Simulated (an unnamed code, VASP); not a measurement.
## Cross-check of NaI between VASP and the unnamed code

Wanted: the spread between two codes on one cell, functional and k mesh. The cell is taken from a series of runs on this material, whose earlier steps may have relaxed, scaled, displaced or heated it; both programs get it as it stands.

Method: plane waves, with VASP 6.6.1 beside it; r2SCAN, in the unnamed code.

### 1. Set-up

The structure is cubic, space group Fm-3m (No. 225). The conventional cell has a = 6.467 Å, b = 6.467 Å, c = 6.467 Å, α = 90.00°, β = 90.00°, γ = 90.00°. Nearest to Na lie 6 I at 3.23 Å. Nearest to I lie 6 Na at 3.23 Å. Farther neighbours and most contacts between anions are not listed.

### 2. VASP: relaxation of cell and atoms, r2SCAN

The relaxed volume is the usual yardstick between codes: in a stiff, nearly cubic crystal its relative difference is about their pressure difference at one cell divided by the bulk modulus.

Lines of VASP's logs that name or quote its potential files are left out.

Input file INCAR:

```
SYSTEM = NaI
PREC = Accurate
ENCUT = 550
EDIFF = 1E-07
NELM = 120
ISMEAR = 0
SIGMA = 0.01
LREAL = .FALSE.
ALGO = Normal
METAGGA = R2SCAN
LASPH = .TRUE.
NBANDS = 13
LORBIT = 11
LWAVE = .FALSE.
LCHARG = .FALSE.
ISIF = 3
IBRION = 2
NSW = 80
EDIFFG = -0.005
GGA_COMPAT = .FALSE.
NELMIN = 4
EFERMI = MIDGAP
LMIXTAU = .TRUE.
KPAR = 2
```

Input file POSCAR:

```
NaI
1.0
    0.0000000000      3.2333910000      3.2333910000
    3.2333910000      0.0000000000      3.2333910000
    3.2333910000      3.2333910000      0.0000000000
Na I
1 1
Direct
    0.0000000000      0.0000000000      0.0000000000
    0.5000000000      0.5000000000      0.5000000000
```

Input file KPOINTS:

```
Automatic mesh
0
Gamma
8 8 8
0 0 0
```

The projector-augmented-wave data sets are Na_pv and I (PBE family, release 64).

Launch:

```bash
$ mpirun -np 2 vasp_std
```

Numbers of over 12 decimals in the logs are rounded to 6 here.

The program printed:

```text
[banner, memory and clock lines left out]
running    2 mpi-ranks, on    1 nodes
 distrk:  each k-point on    1 cores,    2 groups
 distr:  one band on    1 cores,    1 groups

 POSCAR found type information on POSCAR NaI
 POSCAR found :  2 types and       2 ions
|                                                                             |
|               ----> ADVICE to this user running VASP <----                  |
|                                                                             |
|     You enforced a specific xc type in the INCAR file but a different       |
|     [... a line on the potential file left out ...]
|     I HOPE YOU KNOW WHAT YOU ARE DOING!                                     |
|                                                                             |

 LDA part: xc-table for (None), standard interpolation
 POSCAR, INCAR and KPOINTS ok, starting setup
 FFT: planning ... GRIDC
 FFT: planning ... GRID_SOFT
 FFT: planning ... GRID
 WAVECAR not read
 entering main loop
       N       E                     dE             d eps       ncg     rms          rms(c)
DAV:   1     0.590932190712E+02    0.59093E+02   -0.71067E+03   754   0.103E+03
DAV:   2    -0.254753603803E+02   -0.84569E+02   -0.79566E+02   804   0.237E+02
DAV:   3    -0.324021670949E+02   -0.69268E+01   -0.68798E+01   984   0.668E+01
DAV:   4    -0.325764464153E+02   -0.17428E+00   -0.17422E+00   873   0.111E+01
DAV:   5    -0.325814242400E+02   -0.49778E-02   -0.49778E-02  1006   0.187E+00    0.220E+00
DAV:   6    -0.309895320598E+02    0.15919E+01   -0.38236E-01   789   0.692E+00    0.211E+00
DAV:   7    -0.310241625879E+02   -0.34631E-01   -0.18625E-01   769   0.538E+00    0.544E-01
DAV:   8    -0.311317467049E+02   -0.10758E+00   -0.17001E-01   754   0.392E+00    0.281E-01
DAV:   9    -0.310764916036E+02    0.55255E-01   -0.88821E-02   779   0.340E+00    0.374E-01
DAV:  10    -0.308787394525E+02    0.19775E+00   -0.91147E-02   754   0.368E+00    0.137E-01
DAV:  11    -0.310847814478E+02   -0.20604E+00   -0.75849E-02   754   0.317E+00    0.671E-02
DAV:  12    -0.310816642005E+02    0.31172E-02   -0.13355E-03   924   0.427E-01    0.889E-02
DAV:  13    -0.310840243269E+02   -0.23601E-02   -0.41044E-03   754   0.773E-01    0.412E-02
DAV:  14    -0.310866159444E+02   -0.25916E-02   -0.64263E-04   764   0.288E-01    0.167E-02
[...]
DAV:  19    -0.310866220540E+02    0.45739E-05   -0.54986E-07   829   0.939E-03    0.325E-03
DAV:  20    -0.310866229778E+02   -0.92379E-06   -0.84068E-07   789   0.126E-02    0.183E-03
DAV:  21    -0.310866224103E+02    0.56754E-06   -0.61722E-08   884   0.302E-03    0.119E-03
DAV:  22    -0.310866231703E+02   -0.76003E-06   -0.59423E-08   789   0.336E-03    0.856E-04
DAV:  23    -0.310866247104E+02   -0.15401E-05   -0.11522E-07   764   0.480E-03    0.255E-04
DAV:  24    -0.310866252816E+02   -0.57122E-06   -0.11549E-08   417   0.137E-03    0.119E-04
DAV:  25    -0.310866254524E+02   -0.17076E-06   -0.16974E-09   397   0.520E-04    0.165E-05
DAV:  26    -0.310866254231E+02    0.29250E-07   -0.27555E-09   392   0.588E-04
   1 F= -.31086625E+02 E0= -.31086625E+02  d E =-.310866E+02
[...]
2 F= -.31086839E+02 E0= -.31086839E+02  d E =-.213540E-03
[...]
3 F= -.31086871E+02 E0= -.31086871E+02  d E =-.245805E-03
 curvature:  -0.49 expect dE=-0.119E-04 dE for cont linesearch -0.119E-04
 ZBRENT: increasing intervall
 opt :   1.8078  next Energy=   -31.086893 (dE=-0.268E-03)
 bond charge predicted
       N       E                     dE             d eps       ncg     rms          rms(c)
DAV:   1    -0.310872214590E+02   -0.35023E-03   -0.81294E-03   899   0.123E+00    0.119E-01
DAV:   2    -0.310869744092E+02    0.24705E-03   -0.27290E-04   859   0.202E-01    0.605E-02
DAV:   3    -0.310869069903E+02    0.67419E-04   -0.16782E-04   879   0.131E-01    0.260E-02
DAV:   4    -0.310869109756E+02   -0.39853E-05   -0.44136E-06   834   0.199E-02    0.291E-02
DAV:   5    -0.310868944645E+02    0.16511E-04   -0.50898E-06   754   0.256E-02    0.241E-02
DAV:   6    -0.310869009183E+02   -0.64538E-05   -0.15954E-06   754   0.116E-02    0.123E-02
DAV:   7    -0.310869140421E+02   -0.13124E-04   -0.10266E-05   754   0.345E-02    0.539E-02
DAV:   8    -0.310869157590E+02   -0.17169E-05   -0.94868E-07   754   0.110E-02    0.348E-02
DAV:   9    -0.310869160398E+02   -0.28079E-06   -0.12109E-07   764   0.396E-03    0.291E-02
DAV:  10    -0.310869166482E+02   -0.60845E-06   -0.12077E-07   754   0.415E-03    0.188E-02
DAV:  11    -0.310869176844E+02   -0.10362E-05   -0.15126E-07   754   0.432E-03    0.307E-03
DAV:  12    -0.310869181338E+02   -0.44947E-06   -0.19376E-08   472   0.171E-03    0.519E-04
DAV:  13    -0.310869181620E+02   -0.28165E-07   -0.44451E-09   382   0.862E-04
   4 F= -.31086918E+02 E0= -.31086918E+02  d E =-.292739E-03
 curvature:  -0.90 expect dE=-0.698E-06 dE for cont linesearch -0.698E-06
 trial: gam=-0.05388 g(F)=  0.586E-62 g(S)=  0.780E-06 ort = 0.137E-04 (trialstep = 0.116E+01)
 search vector abs. value=  0.265E-08
 reached required accuracy - stopping structural energy minimisation
```

OUTCAR, selected parts (step 2):

```text
ion  position               nearest neighbor table
   1  0.000  0.000  0.000-
   2  0.500  0.500  0.500-

  LATTYP: Found a face centered cubic cell.
 ALAT       =     6.4667820000

 Subroutine GETGRP returns: Found 48 space group operations
 (whereof 48 operations were pure point group operations)

The static configuration has the point symmetry O_h .

 Found     29 irreducible k-points:

   k-points           NKPTS =     29   k-points in BZ     NKDIM =     29   number of bands    NBANDS=     13

   dimension x,y,z NGX =    36 NGY =   36 NGZ =   36
   dimension x,y,z NGXF=    72 NGYF=   72 NGZF=   72

   ENCUT  =  550.0 eV  40.42 Ry    6.36 a.u.   8.74  8.74  8.74*2*pi/ulx,y,z

   NELECT =      14.0000    total number of electrons

 k-points in reciprocal lattice and weights: Automatic mesh
   0.00000000  0.00000000  0.00000000       0.002
   0.12500000  0.00000000  0.00000000       0.016
   0.25000000  0.00000000  0.00000000       0.016
   0.37500000  0.00000000  0.00000000       0.016
   0.50000000  0.00000000  0.00000000       0.008
   0.12500000  0.12500000  0.00000000       0.012
   0.25000000  0.12500000  0.00000000       0.047
   0.37500000  0.12500000  0.00000000       0.047
   0.50000000  0.12500000  0.00000000       0.047
[...]
-0.37500000  0.50000000  0.12500000       0.023
  -0.25000000  0.50000000  0.25000000       0.012

 average (electrostatic) potential at core
       1 -52.2086       2 -98.2360

 E-fermi :   2.7876

 k-point     1 :       0.0000    0.0000    0.0000
  band No.  band energies     occupation
    ...
      3     -22.6880      2.00000
      4     -10.8208      2.00000
      5       0.5522      2.00000
      6       0.5522      2.00000
      7       0.5522      2.00000
      8       5.0229      0.00000
      9       9.0267      0.00000
     10       9.0267      0.00000
     11       9.0267      0.00000
     12      10.8953      0.00000
    ...

 k-point     2 :       0.1250    0.0000    0.0000
  band No.  band energies     occupation
    ...
      3     -22.6881      2.00000
      4     -10.7739      2.00000
      5       0.1043      2.00000
      6       0.5043      2.00000
      7       0.5043      2.00000
      8       5.5268      0.00000
      9       8.6738      0.00000
     10       9.1941      0.00000
     11       9.1941      0.00000
     12      10.5225      0.00000
    ...

 k-point     3 :       0.2500    0.0000    0.0000
  band No.  band energies     occupation
    ...
      3     -22.6882      2.00000
      4     -10.6561      2.00000
      5      -0.7397      2.00000
      6       0.3937      2.00000
      7       0.3937      2.00000
      8       6.2243      0.00000
      9       8.7345      0.00000
     10       9.1336      0.00000
     11       9.1336      0.00000
     12      10.7477      0.00000
    ...

  Total       -0.0032833     -0.0032833     -0.0032833      0.0000000      0.0000000      0.0000000
  in kB       -0.0783951     -0.0783951     -0.0783951      0.0000000      0.0000000      0.0000000
  external PRESSURE =      -0.0783951 kB  Pullay stress =       0.0000000 kB

  energy-cutoff  :      550.00
  volume of cell :       67.10
      direct lattice vectors                 reciprocal lattice vectors
     0.000000000  3.225290274  3.225290274    -0.155024806  0.155024806  0.155024806
     3.225290274  0.000000000  3.225290274     0.155024806 -0.155024806  0.155024806
     3.225290274  3.225290274 -0.000000000     0.155024806  0.155024806 -0.155024806

 POSITION                                       TOTAL-FORCE (eV/Angst)
 -----------------------------------------------------------------------------------
      6.45058      3.22529      3.22529         0.000000      0.000000      0.000000
      3.22529      3.22529      3.22529        -0.000000     -0.000000     -0.000000
 -----------------------------------------------------------------------------------
    total drift:                                0.000000      0.000000      0.000000

  FREE ENERGIE OF THE ION-ELECTRON SYSTEM (eV)
  ---------------------------------------------------
  free  energy   TOTEN  =       -31.0869181620 eV

  energy  without entropy=      -31.0869181620  energy(sigma->0) =      -31.08691816

 reached required accuracy - stopping structural energy minimisation

 total charge
# of ion       s       p       d       tot
------------------------------------------
    1        0.034   5.974   0.000   6.007
    2        1.493   2.901   0.002   4.396
--------------------------------------------------
tot          1.526   8.875   0.002  10.403

[... 3 further parts left out ...]
```

### 3. The unnamed code: relaxation of cell and atoms, r2SCAN

The unnamed code runs on its default PAW (the set named soft_2) files.

The same cell, functional and mesh now go to the unnamed code, which takes its cutoff from its data sets.

Input file input.yaml:

```yaml
crystal:
  lattice:
    - [0.0, 3.2333908085, 3.2333908085]
    - [3.2333908085, 0.0, 3.2333908085]
    - [3.2333908085, 3.2333908085, 0.0]
  atoms:
    - { symbol: Na, position: [0.0, 0.0, 0.0] }
    - { symbol: I, position: [0.5, 0.5, 0.5] }
kpoints:
  mp_grid: { grid: [8, 8, 8] }
hamiltonian:
  xc: r2scan
scf:
  occupations: { method: fixed }
  lower_state_search: "off"
output:
  forces: true
  stress: true
  eigenvalues: true
relax:
  adjacent_minimum: "off"
  f_tol: 0.001
  max_steps: 60
  cell: { stress_tol: 0.01 }
```

Launch:

```bash
$ dft run input.yaml --threads 4 --pin off --max-ram 16384MiB --backend cpu --events-out ev --progress --plain --runs-dir out
```

The program printed:

```text
Engine: dft, x86_64-unknown-linux-gnu
Pseudopotentials: kind: paw
Pseudopotential: Na, paw, valence charge 9, recommended cutoff 500 eV (meta_gga), Na.paw
Pseudopotential: I, paw, valence charge 17, recommended cutoff 500 eV (meta_gga), I.paw
Functional definition: r2SCAN
  parameter k0 = 0.174
  parameter k1 = 0.065
  parameter a1 = 4.9479
  exchange = r2scan_x(k0 = k0, k1 = k1, a1 = a1)
  correlation = r2scan_c
Crystal: 2 atoms, lattice volume = 67.609 Å³
Basis set: ecut = 500 eV, 1759 PW (Γ), exchange–correlation on 144×144×144 points (64 copies of the dense FFT grid, shifted against one another)
Bands: 17, of which v1, the nominal top of the filled ones, is band 13 counted from 1 (12 counted from 0)
Symmetry: 48 space group operations
Space group: Fm-3m (ITA 225), of the structure as read, at distance tolerance 4.1e-5 Å
k-points: 29 of 512
Non-local potential: Na, projectors of the file, l = 0: 3, l = 1: 2, l = 2: 1
Non-local potential: I, projectors of the file, l = 0: 2, l = 1: 2, l = 2: 2, l = 3: 2
PAW form: soft (Blöchl's): semilocal exchange-correlation on the pseudo side does not see the compensation charge
PAW frozen core: Na, regenerated for the run's functional (the file was generated under x = pbe(κ = 0.804, μ = 0.219515), c = pbe(β = 0.066725))
PAW frozen core: I, regenerated for the run's functional (the file was generated under x = pbe(κ = 0.804, μ = 0.219515), c = pbe(β = 0.066725))
PAW one-centre angular grid: Na, 302 points (default); XC on 339 of its mesh's 2595 points in the sphere
PAW one-centre angular grid: I, 590 points (default); XC on 160 Gauss nodes
Initial density: superposition of atomic densities (neutral atoms: chi_scale 0, normalization atom), corrected by the library's trained network
Initial wavefunctions: pseudopotential atomic-orbital guess
Functional: x = r2scan, c = r2scan; τ floored in thin density (d = 2e-4 eV/Å³)
SCF iter   1: F=-9019.601318 eV  HF=-9019.601913 eV  |F-HF|=5.96e-4  |Δ(HF+E_count)|=         —  Δρ=5.20e-3  dr2=8.84e-3  dr2_τ=5.51e-4  ethr=1.77e-3  ⟨swp⟩=5.0  Hψ=2297  notcnv=0  defer=52
preconditioner: auto → none  [insulator: Δε(μ)=4.416 eV  Ē_g=11.371 eV  n_scr=14 (ndim 8)  ℏωp=12.8 eV  f_vac=0.069  ε∞_Penn≈2.3]
SCF iter   2: F=-9019.604877 eV  HF=-9019.604666 eV  |F-HF|=2.11e-4  |Δ(HF+E_count)|=   2.75e-3  Δρ=1.11e-3  dr2=5.08e-4  dr2_τ=1.91e-4  ethr=3.40e-5  ⟨swp⟩=2.9  Hψ=1329  notcnv=0  defer=53
SCF iter   3: F=-9019.604988 eV  HF=-9019.604943 eV  |F-HF|=4.53e-5  |Δ(HF+E_count)|=   2.77e-4  Δρ=3.21e-4  dr2=4.77e-5  dr2_τ=4.90e-6  ethr=1.95e-6  ⟨swp⟩=2.0  Hψ=1049  notcnv=0  defer=53
SCF iter   4: F=-9019.604998 eV  HF=-9019.604997 eV  |F-HF|=1.09e-6  |Δ(HF+E_count)|=   5.39e-5  Δρ=1.09e-4  dr2=6.59e-6  dr2_τ=5.61e-7  ethr=1.84e-7  ⟨swp⟩=2.0  Hψ=870  notcnv=0  defer=46
SCF iter   5: F=-9019.605000 eV  HF=-9019.605000 eV  |F-HF|=9.43e-8  |Δ(HF+E_count)|=   3.06e-6  Δρ=1.83e-5  dr2=1.91e-7  dr2_τ=9.31e-9  ethr=2.53e-8  ⟨swp⟩=2.0  Hψ=870  notcnv=0  defer=46
SCF iter   6: F=-9019.605000 eV  HF=-9019.605000 eV  |F-HF|=5.46e-12  |Δ(HF+E_count)|=   4.09e-8  Δρ=1.28e-6  dr2=7.19e-10  dr2_τ=2.81e-11  ethr=3.85e-10  ⟨swp⟩=7.6  Hψ=2474  notcnv=0
SCF 1 converged in 6 iterations: F = -9019.605000 eV  dr2 = 7.19e-10
  greatest PAW one-centre occupation: 1.000 electrons in one spin orbital (limit 2), on the Na atom at site 0 (counted from 0), in its partial waves of l = 0
relax step   1: F+E_penalty+E_count = -9019.60499994 eV  Δ(F+E_penalty+E_count) = +0.000e0 eV  max|allowed force component| = 2.679e-29 eV/Å  Δτ_max = 0.0000 Å  P = -0.047 GPa  Ω = 67.609 Å³  (6 SCF iters, dr2 threshold 1.00e-7 eV, accepted)
[...]
relax step   2: F+E_penalty+E_count = -9019.60503143 eV  Δ(F+E_penalty+E_count) = -3.149e-5 eV  max|allowed force component| = 1.791e-28 eV/Å  Δτ_max = 0.0000 Å  P = -0.023 GPa  Ω = 67.513 Å³  energy of the carried Pulay correction = +1.044e-5 eV  (5 SCF iters, dr2 threshold 5.60e-9 eV, accepted)
[...]
relax step   3: F+E_penalty+E_count = -9019.60504799 eV  Δ(F+E_penalty+E_count) = -1.656e-5 eV  max|allowed force component| = 1.446e-28 eV/Å  Δτ_max = 0.0000 Å  P = +0.000 GPa  Ω = 67.422 Å³  energy of the carried Pulay correction = +2.042e-5 eV  (5 SCF iters, dr2 threshold 1.34e-9 eV, accepted)
[...]
relax step   4: F+E_penalty+E_count = -9019.60502760 eV  Δ(F+E_penalty+E_count) = +2.039e-5 eV  max|allowed force component| = 9.019e-29 eV/Å  Δτ_max = 0.0000 Å  P = -0.000 GPa  Ω = 67.422 Å³  stress off target by 1.47e-4 GPa  SCF on the basis re-selected at this cell (its energy is not comparable with the rows above)  (5 SCF iters)
basis re-selected at this cell: Δ(F+E_penalty+E_count) = +2.039e-5 eV, ΔP = -0.000 GPa vs the last step (what re-selecting the basis moved, of the pressure what is left beyond the Pulay correction that the steps carried, after the strain that the cell walked since its last selection, with what the two solves' SCF thresholds leave and, on support functions, any second-order correction that the steps lacked; it is no m [...]
SCF converged after 5 iterations
Free energy (F): -9019.605028 eV
Harris-Foulkes:  -9019.605028 eV  (|F-HF|=1.82e-12)
Internal energy: -9019.605028 eV  (E = F + TS)
E sigma→0 (E₀):  -9019.605028 eV
Fermi energy:    2.755360 eV
--- Per-component energies (eV) ---
  E_band       = -639.567458
  E_kinetic    = 309.730646
  E_local      = -3344.927907  (includes V_loc(G=0)·N_el)
  E_nonlocal   = 25.919791
  E_hartree    = 1516.993299
  E_xc         = -157.902445
  E_vxc        = -195.284858  (∫ρ·V_xc dr)
  E_paw        = -5107.426903  (= ΣΔE_a)
  E_vpaw       = -482.214160  (= ΣTr[D̂ρ^β])
  E_aug_tail   = -0.000033  (compensation charges beyond the density's cutoff)
  E_vtau       = 13.222461  (kinetic-family band-sum trace: ∫τ·v_τ [+ j·A + Jᵃ·Aᵃ] dr)
  E_ewald      = -2262.038261
  E_core_change = 0.046786  (= ΣΔE_core)
  E_smearing   = -0.000000  (= −TS)
  E_closure    = -0.000000  (closes the sum)
  Σ components = -9019.605028   (vs F -9019.605028, Δ=0.00e0)
--- Forces (eV/Å), atoms counted from 1 ---
  atom   1  Na    -0.00000000     0.00000000    -0.00000000
  atom   2  I      0.00000000     0.00000000    -0.00000000
  max |Σ_I F_I| component: 1.73e-28 eV/Å
--- Stress (GPa, compression-positive) ---
       -0.000147      -0.000000      -0.000000
       -0.000000      -0.000147       0.000000
       -0.000000       0.000000      -0.000147
  P = ⅓ Tr σ = -0.0001 GPa (-0.001 kbar)
--- Band table (eV; the first three rows and the last of 29) ---
  k-point 0: bands = [... 9 lower, -8.5989, 2.7554, 2.7554, 2.7554, 7.2019, 11.2953, 11.2953, 11.2953]
  k-point 1: bands = [... 9 lower, -8.5526, 2.3105, 2.7088, 2.7088, 7.7053, 10.9230, 11.4592, 11.4592]
  k-point 2: bands = [... 9 lower, -8.4365, 1.4725, 2.6016, 2.6016, 8.4156, 10.9477, 11.3766, 11.3766]
  k-point 28: bands = [... 9 lower, -8.1655, 1.3136, 1.3136, 1.8198, 9.3303, 10.8493, 10.8493, 11.4351]
--- Relaxed structure (3 steps of the walk, 3 accepted, 1 SCFs on fresh bases) ---
  F+E_penalty+E_count = -9019.60502760 eV   max|allowed force component| = 9.019e-29 eV/Å   (the final SCF, on the basis selected at the relaxed cell)
  cell:  # Å, volume = 67.4221 Å³
    - [0.0, 3.230408, 3.230408]
    - [3.230408, 0, 3.230408]
    - [3.230408, 3.230408, 0]
  atoms:
    - { symbol: Na, position: [0, 0, 0] }
    - { symbol: I, position: [0.500000, 0.500000, 0.500000] }
```

Wall time 11 s (4 threads of Intel Xeon Platinum 8259CL at 2.50GHz (Skylake/Cascade Lake), shared host); peak memory 0.63 GiB.

### 4. Differences

Known differences besides the potentials themselves: VASP keeps PBE cores, the unnamed code makes them for the functional; fixed occupations in the unnamed code, narrow Gaussian smearing in VASP; the data sets hold 26 valence electrons in the unnamed code (on its default PAW (the set named soft_2) files) and 14 in VASP; the cutoff is 500 eV in the unnamed code and 550 eV in VASP; the unnamed code adds a Pulay correction to the stress that steers its cell, VASP none. Total energies have different zeros and are not compared.

The two programs side by side:

```
                                         quantity  unnamed  VASP  difference
                                      volume (Å³)   67.42  67.10     +0.48 %
edge a after relaxation, in the typed setting (Å)   4.569  4.561     +0.16 %
```

### 5. Summary of results

```
difference in volume (relaxation of cell and atoms, r2SCAN) : 0.48 %
```

**Reading.** The difference in volume is 0.48 % (relaxation of cell and atoms, r2SCAN), within the 1.2 % picked in this series as the mark of a large difference, as far as the stopping tolerances let one tell. The data sets hold unlike numbers of valence electrons (26 in the unnamed code and 14 in VASP), so part of the differences may come from the potentials. 1 further pair of this series is not shown here. Such differences can come from data sets, numerical settings and the points named under the comparisons, not from the functional's error against experiment.

[Lines on the potential files, build, host, timing and source positions are cut from VASP's logs without a mark.]

[Logs are printed without paths, hosts, clocks, repeated set-up lines and the standing remarks that a program may print on its own settings, such as how far it seeks lower states.]

[Hosts, paths, dates, database ids (printed as entryN), source tags and the programs' standing remarks are cut or masked in the printed files.]

[VASP runs that did not converge can be left out without a line of their own.]
